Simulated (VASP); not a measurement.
BaC2, 3 atoms in the cell. The structure is trigonal, space group R-3m (No. 166). The conventional cell has a = 5.238 Å, b = 5.238 Å, c = 7.458 Å, α = 90.00°, β = 90.00°, γ = 120.00°. Around Ba (site symmetry -3m) lie 8 C at 3.08 to 3.10 Å. C (site symmetry 3m) has 1 C at 1.27 Å as nearest neighbours. The cell comes from a database or a generator and needn't be the stable form of this composition.

```yaml
Program: VASP 6.6.1
Task: single point
Functional: PBE
Potentials_or_basis: VASP PAW PBE potentials, release 64 (Ba_sv, C)
Cutoff: 520 eV
k_mesh: 7 × 7 × 7
Occupations: fermi-dirac, width 0.05 eV
Spin: no spin polarisation
Further_INCAR_settings: ALGO = Normal; EDIFF = 1e-07; NBANDS = 16
```

Potentials or basis: VASP PAW PBE potentials, release 64 (Ba_sv, C).

Launch:

```bash
$ cat potpaw_PBE.64/Ba_sv/POTCAR potpaw_PBE.64/C/POTCAR > POTCAR
$ mpirun -np 1 vasp_std > vasp.out
```

Hardware: 1 thread of AMD EPYC 9R45 (Zen 5), with other jobs on the host.

Q: How long does it take, and how much memory?

A: It took 22 s on 1 thread of AMD EPYC 9R45 (Zen 5) (shared host), peak memory 0.16 GiB. Counts: scf iterations 16, k points 44.
